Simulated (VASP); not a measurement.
# What goes wrong when Mn3GaC is relaxed with a bad input

Aim: see how common mistakes in a VASP relaxation show up, on Mn3GaC. The starting structure is a measured crystal structure from the Crystallography Open Database. The first relaxation on each setting starts from this cell expanded by 3 % in volume.

Method: Kohn-Sham DFT with plane waves and PAW; PBEsol, in VASP 6.6.1.

### Step 1. The starting structure

It takes space group Pm-3m (No. 221, cubic). The conventional cell has a = 3.896 Å, b = 3.896 Å, c = 3.896 Å, α = 90.00°, β = 90.00°, γ = 90.00°. Nearest to Ga lie 12 Mn at 2.75 Å. Nearest to Mn lie 2 C at 1.95 Å and 8 Mn at 2.75 Å and 4 Ga at 2.75 Å. Nearest to C lie 6 Mn at 1.95 Å. Farther neighbours are not listed.

Structure file:

```xyz
5
Lattice="3.8960 0.0000 0.0000 0.0000 3.8960 0.0000 0.0000 0.0000 3.8960" Properties=species:S:1:pos:R:3 pbc="T T T"
Ga    0.0000    0.0000    0.0000
Mn    1.9480    1.9480    0.0000
Mn    1.9480    0.0000    1.9480
Mn    0.0000    1.9480    1.9480
C     1.9480    1.9480    1.9480
```

### Step 2. Reference relaxation

This run starts from the cell of an earlier relaxation, which isn't shown; the restart sets up the plane waves anew.

The input, INCAR:

```
SYSTEM = Mn3GaC
PREC = Accurate
ENCUT = 520
EDIFF = 1E-06
NELM = 100
ISMEAR = 1
SIGMA = 0.15
LREAL = .FALSE.
ALGO = Normal
GGA = PS
NBANDS = 37
ISPIN = 2
MAGMOM = 0 4 -4 4 0
LMAXMIX = 4
LORBIT = 11
LWAVE = .FALSE.
LCHARG = .FALSE.
KPAR = 4
IBRION = 2
NSW = 50
ISIF = 3
EDIFFG = -0.004
```

The input, POSCAR:

```
Mn3GaC
1.0
    3.7370812163      0.0000000000      0.0000000000
    0.0000000000      3.7376690828      0.0000000000
    0.0000000000      0.0000000000      3.7370812163
Ga Mn C
1 3 1
Direct
    0.0000000000      0.0000000000      0.0000000000
    0.5000000000      0.5000000000      0.0000000000
    0.5000000000      0.0000000000      0.5000000000
    0.0000000000      0.5000000000      0.5000000000
    0.5000000000      0.5000000000      0.5000000000
```

The input, KPOINTS:

```
Automatic mesh
0
Gamma
8 8 8
0 0 0
```

The projector-augmented-wave data sets are Ga_d, Mn_pv and C (PBE family, release 64).

Command:

```sh
> mpirun -np 4 vasp_std
```

The program printed:

```text
[banner, memory and clock lines left out]
running    4 mpi-ranks, on    1 nodes
 distrk:  each k-point on    1 cores,    4 groups
 distr:  one band on    1 cores,    1 groups

 POSCAR found type information on POSCAR GaMnC
 POSCAR found :  3 types and       5 ions
|                                                                             |
|               ----> ADVICE to this user running VASP <----                  |
|                                                                             |
|     You enforced a specific xc type in the INCAR file but a different       |
|     [... a line on the potential file left out ...]
|     I HOPE YOU KNOW WHAT YOU ARE DOING!                                     |
|                                                                             |

 LDA part: xc-table for (Slater+PW92), standard interpolation
 POSCAR, INCAR and KPOINTS ok, starting setup
 FFT: planning ... GRIDC
 FFT: planning ... GRID_SOFT
 FFT: planning ... GRID
 WAVECAR not read
 entering main loop
       N       E                     dE             d eps       ncg     rms          rms(c)
DAV:   1     0.613218774694E+03    0.61322E+03   -0.30602E+04 12430   0.247E+03
DAV:   2     0.158209058905E+02   -0.59740E+03   -0.57583E+03 11164   0.599E+02
DAV:   3    -0.468414562875E+02   -0.62662E+02   -0.60674E+02 11948   0.187E+02
DAV:   4    -0.495483677390E+02   -0.27069E+01   -0.26799E+01 12800   0.390E+01
DAV:   5    -0.496250856753E+02   -0.76718E-01   -0.76687E-01 12732   0.659E+00    0.420E+01
DAV:   6    -0.441446661757E+02    0.54804E+01   -0.73035E+01 13083   0.702E+01    0.171E+01
DAV:   7    -0.438979892679E+02    0.24668E+00   -0.20698E+01 11933   0.423E+01    0.176E+01
DAV:   8    -0.430090123232E+02    0.88898E+00   -0.97101E+00 12069   0.276E+01    0.879E+00
DAV:   9    -0.427652080132E+02    0.24380E+00   -0.86968E-01 12056   0.727E+00    0.281E+00
DAV:  10    -0.427347723858E+02    0.30436E-01   -0.16895E-01 12244   0.311E+00    0.105E+00
DAV:  11    -0.427306908663E+02    0.40815E-02   -0.12417E-02 12804   0.973E-01    0.461E-01
DAV:  12    -0.427304044709E+02    0.28640E-03   -0.22889E-03 14177   0.327E-01    0.138E-01
DAV:  13    -0.427304844085E+02   -0.79938E-04   -0.27377E-04 12701   0.119E-01    0.782E-02
DAV:  14    -0.427305132342E+02   -0.28826E-04   -0.13520E-04 14948   0.710E-02    0.305E-02
DAV:  15    -0.427305186375E+02   -0.54033E-05   -0.25206E-05 12568   0.299E-02    0.151E-02
DAV:  16    -0.427305189321E+02   -0.29456E-06   -0.29294E-06  8639   0.119E-02
   1 F= -.42730519E+02 E0= -.42732155E+02  d E =-.427305E+02  mag=     0.7285
[... from here on, the cycles between the ionic steps are left out ...]
   2 F= -.42728728E+02 E0= -.42729934E+02  d E =0.179119E-02  mag=     0.6293
   3 F= -.42764837E+02 E0= -.42766204E+02  d E =-.343184E-01  mag=     0.6751
   4 F= -.42764832E+02 E0= -.42766204E+02  d E =-.343130E-01  mag=     0.6764
   5 F= -.42765667E+02 E0= -.42766975E+02  d E =-.835277E-03  mag=     0.6747
   6 F= -.42765702E+02 E0= -.42767019E+02  d E =-.869573E-03  mag=     0.6745
   7 F= -.42765701E+02 E0= -.42767020E+02  d E =-.869196E-03  mag=     0.6749
   8 F= -.42765700E+02 E0= -.42767020E+02  d E =-.868200E-03  mag=     0.6749
   9 F= -.42765695E+02 E0= -.42767006E+02  d E =0.467935E-05  mag=     0.6729
  10 F= -.42765709E+02 E0= -.42767024E+02  d E =-.853522E-05  mag=     0.6740
 curvature:  -0.19 expect dE=-0.840E-06 dE for cont linesearch -0.374E-06
 ZBRENT: interpolating
 opt :   0.4308  next Energy=   -42.765709 (dE=-0.886E-05)
 bond charge predicted
       N       E                     dE             d eps       ncg     rms          rms(c)
DAV:   1    -0.427657153423E+02   -0.63070E-05   -0.90325E-05 11867   0.105E-01    0.239E-02
DAV:   2    -0.427657109642E+02    0.43781E-05   -0.50802E-05 11589   0.673E-02    0.167E-02
DAV:   3    -0.427657103399E+02    0.62433E-06   -0.16471E-05 11807   0.375E-02    0.176E-02
DAV:   4    -0.427657086063E+02    0.17336E-05   -0.73776E-06  9154   0.222E-02    0.404E-03
DAV:   5    -0.427657084561E+02    0.15020E-06   -0.32902E-07  5600   0.435E-03
  11 F= -.42765708E+02 E0= -.42767024E+02  d E =-.832323E-05  mag=     0.6738
 curvature:  -0.16 expect dE=-0.695E-06 dE for cont linesearch -0.362E-07
 trial: gam= 0.15018 g(F)=  0.603E-62 g(S)=  0.425E-05 ort =-0.360E-05 (trialstep = 0.774E+00)
 search vector abs. value=  0.449E-05
 reached required accuracy - stopping structural energy minimisation
```

Wall time 2.8 min (4 MPI ranks of Intel Xeon 6975P-C (Granite Rapids), shared host); peak memory 1.3 GiB; 11 min of CPU time.

Lines that name or quote the potential files are left out of all logs, and their timing lines are given in words.

OUTCAR, selected parts (step 2):

```text
ion  position               nearest neighbor table
   1  0.000  0.000  0.000-   3 2.64   3 2.64   3 2.64   3 2.64   4 2.64   2 2.64   4 2.64   4 2.64
                             2 2.64   4 2.64   2 2.64   2 2.64
   2  0.500  0.500  0.000-   5 1.87   5 1.87   4 2.64   4 2.64   4 2.64   4 2.64   3 2.64   1 2.64
                             3 2.64   3 2.64   1 2.64   3 2.64   1 2.64   1 2.64
   3  0.500  0.000  0.500-   5 1.87   5 1.87   1 2.64   1 2.64   1 2.64   1 2.64   2 2.64   4 2.64
                             2 2.64   2 2.64   4 2.64   4 2.64   2 2.64   4 2.64
   4  0.000  0.500  0.500-   5 1.87   5 1.87   2 2.64   2 2.64   2 2.64   2 2.64   1 2.64   3 2.64
                             1 2.64   1 2.64   3 2.64   1 2.64   3 2.64   3 2.64
   5  0.500  0.500  0.500-   2 1.87   4 1.87   2 1.87   4 1.87   3 1.87   3 1.87

  LATTYP: Found a simple tetragonal cell.
 ALAT       =     3.7370812163
 C/A-ratio  =     1.0001573063

 Subroutine GETGRP returns: Found 16 space group operations
 (whereof 16 operations were pure point group operations)

The static configuration has the point symmetry D_4h.

 Found     75 irreducible k-points:

   k-points           NKPTS =     75   k-points in BZ     NKDIM =     75   number of bands    NBANDS=     37

   dimension x,y,z NGX =    28 NGY =   28 NGZ =   28
   dimension x,y,z NGXF=    56 NGYF=   56 NGZF=   56

   ENCUT  =  520.0 eV  38.22 Ry    6.18 a.u.   6.95  6.95  6.95*2*pi/ulx,y,z

   NELECT =      56.0000    total number of electrons

 k-points in reciprocal lattice and weights: Automatic mesh
   0.00000000  0.00000000  0.00000000       0.002
   0.12500000  0.00000000  0.00000000       0.008
   0.25000000  0.00000000  0.00000000       0.008
   0.37500000  0.00000000  0.00000000       0.008
   0.50000000  0.00000000  0.00000000       0.004
   0.00000000  0.12500000  0.00000000       0.004
   0.12500000  0.12500000  0.00000000       0.016
   0.25000000  0.12500000  0.00000000       0.016
   0.37500000  0.12500000  0.00000000       0.016
[...]
0.50000000  0.37500000  0.50000000       0.004
   0.50000000  0.50000000  0.50000000       0.002

 average (electrostatic) potential at core
       1 -60.5013       2 -65.1575       3 -65.1816       4 -65.1575       5 -45.6475

 E-fermi :   9.2844

 spin component 1
 k-point     1 :       0.0000    0.0000    0.0000
  band No.  band energies     occupation
    ...
     23       6.2754      1.00000
     24       6.6762      1.00000
     25       8.3920      1.00000
     26       8.3920      1.00000
     27       8.7977      1.00002
     28       9.5678     -0.01123
     29       9.9586     -0.00000
     30      10.1144     -0.00000
     31      10.3866     -0.00000
     32      10.7575     -0.00000
    ...

 k-point     2 :       0.1250    0.0000    0.0000
  band No.  band energies     occupation
    ...
     23       6.4705      1.00000
     24       6.7094      1.00000
     25       8.3351      1.00000
     26       8.4925      1.00000
     27       8.7655      1.00001
     28       9.5702     -0.01073
     29       9.8176     -0.00000
     30      10.2162     -0.00000
     31      10.3465     -0.00000
     32      10.7491     -0.00000
    ...

 k-point     3 :       0.2500    0.0000    0.0000
  band No.  band energies     occupation
    ...
     23       6.5993      1.00000
     24       6.7159      1.00000
     25       8.1866      1.00000
     26       8.5107      1.00000
     27       8.7745      1.00001
     28       9.5086     -0.02788
     29       9.5582     -0.01346
     30      10.2154     -0.00000
     31      10.4971     -0.00000
     32      10.7356     -0.00000
    ...

 k-point     4 :       0.3750    0.0000    0.0000
  band No.  band energies     occupation
    ...
     23       6.6263      1.00000
     24       7.0579      1.00000
     25       8.0158      1.00000
     26       8.2740      1.00000
     27       9.0721      1.03121
     28       9.3734      0.08303
     29       9.4767     -0.03499
     30      10.0355     -0.00000
     31      10.7353     -0.00000
     32      10.7458     -0.00000
    ...

 k-point     5 :       0.5000    0.0000    0.0000
  band No.  band energies     occupation
    ...
     23       6.6237      1.00000
     24       7.2563      1.00000
     25       7.9351      1.00000
     26       8.1702      1.00000
     27       9.1938      0.92187
     28       9.3104      0.35538
     29       9.4684     -0.03546
     30       9.9497     -0.00000
     31      10.7409     -0.00000
     32      10.7441     -0.00000
    ...

 k-point     6 :       0.0000    0.1250    0.0000
  band No.  band energies     occupation
    ...
     24       6.8130      1.00000
     25       8.3880      1.00000
     26       8.3880      1.00000
     27       8.8000      1.00002
     28       9.1548      1.00461
     29       9.9168     -0.00000
     30      10.1146     -0.00000
     31      10.2631     -0.00000
     32      10.8748     -0.00000
     33      10.8748     -0.00000
    ...

  Total       -0.0128851      0.0104075     -0.0128851      0.0000000      0.0000000      0.0000000
  in kB       -0.3835994      0.3098394     -0.3835994      0.0000000      0.0000000      0.0000000
  external PRESSURE =      -0.1524532 kB  Pullay stress =       0.0000000 kB

  energy-cutoff  :      520.00
  volume of cell :       53.82
      direct lattice vectors                 reciprocal lattice vectors
     3.765078900  0.000000000  0.000000000     0.265598684  0.000000000  0.000000000
    -0.000000000  3.796390701  0.000000000    -0.000000000  0.263408084  0.000000000
     0.000000000  0.000000000  3.765078900     0.000000000  0.000000000  0.265598684

 POSITION                                       TOTAL-FORCE (eV/Angst)
 -----------------------------------------------------------------------------------
     -0.00000      3.79639      0.00000         0.000000      0.000000      0.000000
      1.88254      1.89820      0.00000        -0.000000      0.000000      0.000000
      1.88254      3.79639      1.88254         0.000000      0.000000      0.000000
      3.76508      1.89820      1.88254        -0.000000      0.000000      0.000000
      1.88254      1.89820      1.88254         0.000000      0.000000      0.000000
 -----------------------------------------------------------------------------------
    total drift:                                0.000000      0.000000      0.000000

  FREE ENERGIE OF THE ION-ELECTRON SYSTEM (eV)
  ---------------------------------------------------
  free  energy   TOTEN  =       -42.7657084561 eV

  energy  without entropy=      -42.7696537445  energy(sigma->0) =      -42.76702355

 reached required accuracy - stopping structural energy minimisation

 total charge
# of ion       s       p       d       tot
------------------------------------------
    1        0.866   0.850  10.012  11.728
    2        0.340   6.416   5.260  12.017
    3        0.338   6.411   5.229  11.979
    4        0.340   6.416   5.260  12.017
    5        0.906   1.625   0.000   2.531
--------------------------------------------------
tot          2.791  21.719  25.762  50.271

 magnetization (x)
# of ion       s       p       d       tot
------------------------------------------
    1       -0.007  -0.021   0.004  -0.025
    2        0.013   0.014   1.283   1.310
    3       -0.025  -0.025  -1.863  -1.913
    4        0.013   0.014   1.283   1.310
    5       -0.002  -0.015   0.000  -0.018
--------------------------------------------------
tot         -0.008  -0.033   0.706   0.665

[... 6 further parts left out ...]
```

CONTCAR:

```
Mn3GaC
   1.00000000000000
     3.7650789001828575    0.0000000000000000    0.0000000000000000
    -0.0000000000000000    3.7963907007068451    0.0000000000000000
     0.0000000000000000    0.0000000000000000    3.7650789001828575
  Ga              Mn              C
     1     3     1
Direct
     0.0000000000000000    1.0000000000000000    0.0000000000000000
     0.5000000000000000    0.5000000000000000    0.0000000000000000
     0.5000000000000000    1.0000000000000000    0.5000000000000000
     1.0000000000000000    0.5000000000000000    0.5000000000000000
     0.5000000000000000    0.5000000000000000    0.5000000000000000
```

Logs of long relaxations may skip ionic steps without a mark.

Another magnetic start on this crystal ends lower by 36 meV an atom at this level, with moments of up to 1.3 μB and 3.8 μB a cell; so the state that PBEsol gives here is not the lowest.

The PAW data sets were made with PBE, which is usual practice but a small mismatch for other functionals. The run keeps the 16 symmetry operations of its start, so it cannot find a distortion of lower symmetry.

The reference relaxation ends at 10.763 Å³ an atom.

### Step 3. Relaxation with too few ionic steps

A slip made on purpose: too few ionic steps. Against step 2 the input has NSW = 2 (also changed: NELM).

INCAR, as its differences from that of step 2:

```diff
@@ -4,3 +4,3 @@
 EDIFF = 1E-06
-NELM = 100
+NELM = 60
 ISMEAR = 1
@@ -19,3 +19,3 @@
 IBRION = 2
-NSW = 50
+NSW = 2
 ISIF = 3
```

POSCAR, as its differences from that of step 2:

```diff
@@ -2,5 +2,5 @@
 1.0
-    3.7370812163      0.0000000000      0.0000000000
-    0.0000000000      3.7376690828      0.0000000000
-    0.0000000000      0.0000000000      3.7370812163
+    3.9345767663      0.0000000000      0.0000000000
+    0.0000000000      3.9345767663      0.0000000000
+    0.0000000000      0.0000000000      3.9345767663
 Ga Mn C
```

KPOINTS is that of step 2.

Command:

```sh
> mpirun -np 4 vasp_std
```

The program printed:

```text
[banner, memory and clock lines left out]
running    4 mpi-ranks, on    1 nodes
[...]
[... a notice as in an earlier step ...]

 LDA part: xc-table for (Slater+PW92), standard interpolation
 POSCAR, INCAR and KPOINTS ok, starting setup
[...]
entering main loop
       N       E                     dE             d eps       ncg     rms          rms(c)
DAV:   1     0.615883709828E+03    0.61588E+03   -0.30879E+04 12417   0.237E+03
DAV:   2     0.166517366275E+02   -0.59923E+03   -0.57892E+03 11140   0.595E+02
DAV:   3    -0.465333043755E+02   -0.63185E+02   -0.60951E+02 12174   0.182E+02
DAV:   4    -0.495611167711E+02   -0.30278E+01   -0.29706E+01 12979   0.390E+01
[...]
DAV:  14    -0.422857170610E+02   -0.29029E-04   -0.10552E-04 14114   0.615E-02    0.400E-02
DAV:  15    -0.422857153633E+02    0.16977E-05   -0.18089E-05 11885   0.326E-02    0.128E-02
DAV:  16    -0.422857151252E+02    0.23809E-06   -0.26100E-06  8802   0.125E-02
   1 F= -.42285715E+02 E0= -.42287331E+02  d E =-.422857E+02  mag=     0.6255
[...]
N       E                     dE             d eps       ncg     rms          rms(c)
DAV:   1    -0.900419054510E+02   -0.47756E+02   -0.64982E+02 11933   0.250E+02    0.738E+01
DAV:   2    -0.497799676889E+02    0.40262E+02   -0.33557E+02 11250   0.179E+02    0.289E+01
DAV:   3    -0.454928940783E+02    0.42871E+01   -0.58079E+01 12009   0.800E+01    0.207E+01
DAV:   4    -0.451609077596E+02    0.33199E+00   -0.29142E+01 12288   0.387E+01    0.198E+01
[...]
DAV:  24    -0.423434147640E+02    0.12842E-04   -0.35684E-05 12290   0.442E-02    0.192E-02
DAV:  25    -0.423434145734E+02    0.19061E-06   -0.19811E-05 11154   0.327E-02    0.124E-02
DAV:  26    -0.423434152393E+02   -0.66585E-06   -0.48358E-06  7827   0.150E-02
   2 F= -.42343415E+02 E0= -.42341934E+02  d E =-.577001E-01  mag=     0.0018
 trial-energy change:   -0.057700  1 .order   -0.147323   -1.522388    1.227742
 step:   0.5047(harm=  0.5536)  dis= 0.00000  next Energy=   -42.658362 (dE=-0.373E+00)
```

It took 1.7 min on 4 MPI ranks; peak memory 1.5 GiB.

OUTCAR, selected parts (step 3):

```text
  Total        6.8412302      3.3395012      6.8412302      0.0000000      0.0000000     -0.0000000
  in kB      223.2442269    108.9751904    223.2442269      0.0000000      0.0000000     -0.0000000
  external PRESSURE =     185.1545481 kB  Pullay stress =       0.0000000 kB

 POSITION                                       TOTAL-FORCE (eV/Angst)
 -----------------------------------------------------------------------------------
      0.00000      0.00000      0.00000        -0.000000      0.000000      0.000000
      1.81741      1.85809      0.00000        -0.000000      0.000000      0.000000
      1.81741      0.00000      1.81741        -0.000000      0.000000      0.000000
     -0.00000      1.85809      1.81741        -0.000000      0.000000      0.000000
      1.81741      1.85809      1.81741         0.000000     -0.000000      0.000000
 -----------------------------------------------------------------------------------
    total drift:                                0.000000      0.000000     -0.000000

  FREE ENERGIE OF THE ION-ELECTRON SYSTEM (eV)
  ---------------------------------------------------
  free  energy   TOTEN  =       -42.3434152393 eV

  energy  without entropy=      -42.3389708671  energy(sigma->0) =      -42.34193378

 magnetization (x)
# of ion       s       p       d       tot
------------------------------------------
    1       -0.000  -0.000   0.000  -0.000
    2       -0.000  -0.000   0.000   0.000
    3        0.000   0.000   0.004   0.004
    4       -0.000  -0.000   0.000   0.000
    5       -0.000  -0.000   0.000  -0.000
--------------------------------------------------
tot         -0.000  -0.000   0.005   0.005

[... 1 part as in an earlier step ...]

[... 2 further parts left out ...]
[key lines of the parts left out:]
E-fermi :  10.3927
```

The relaxation used up its 2 ionic steps (NSW) before forces and stress met EDIFFG.

(Continued in part 2 of 2.)

[Lines on the potential files, build, host, timing and source positions are cut from VASP's logs without a mark.]

[Logs are printed without paths, hosts, clocks, repeated set-up lines and the standing remarks that a program may print on its own settings, such as how far it seeks lower states.]

[Hosts, paths, dates, database ids (printed as entryN), source tags and the programs' standing remarks are cut or masked in the printed files.]
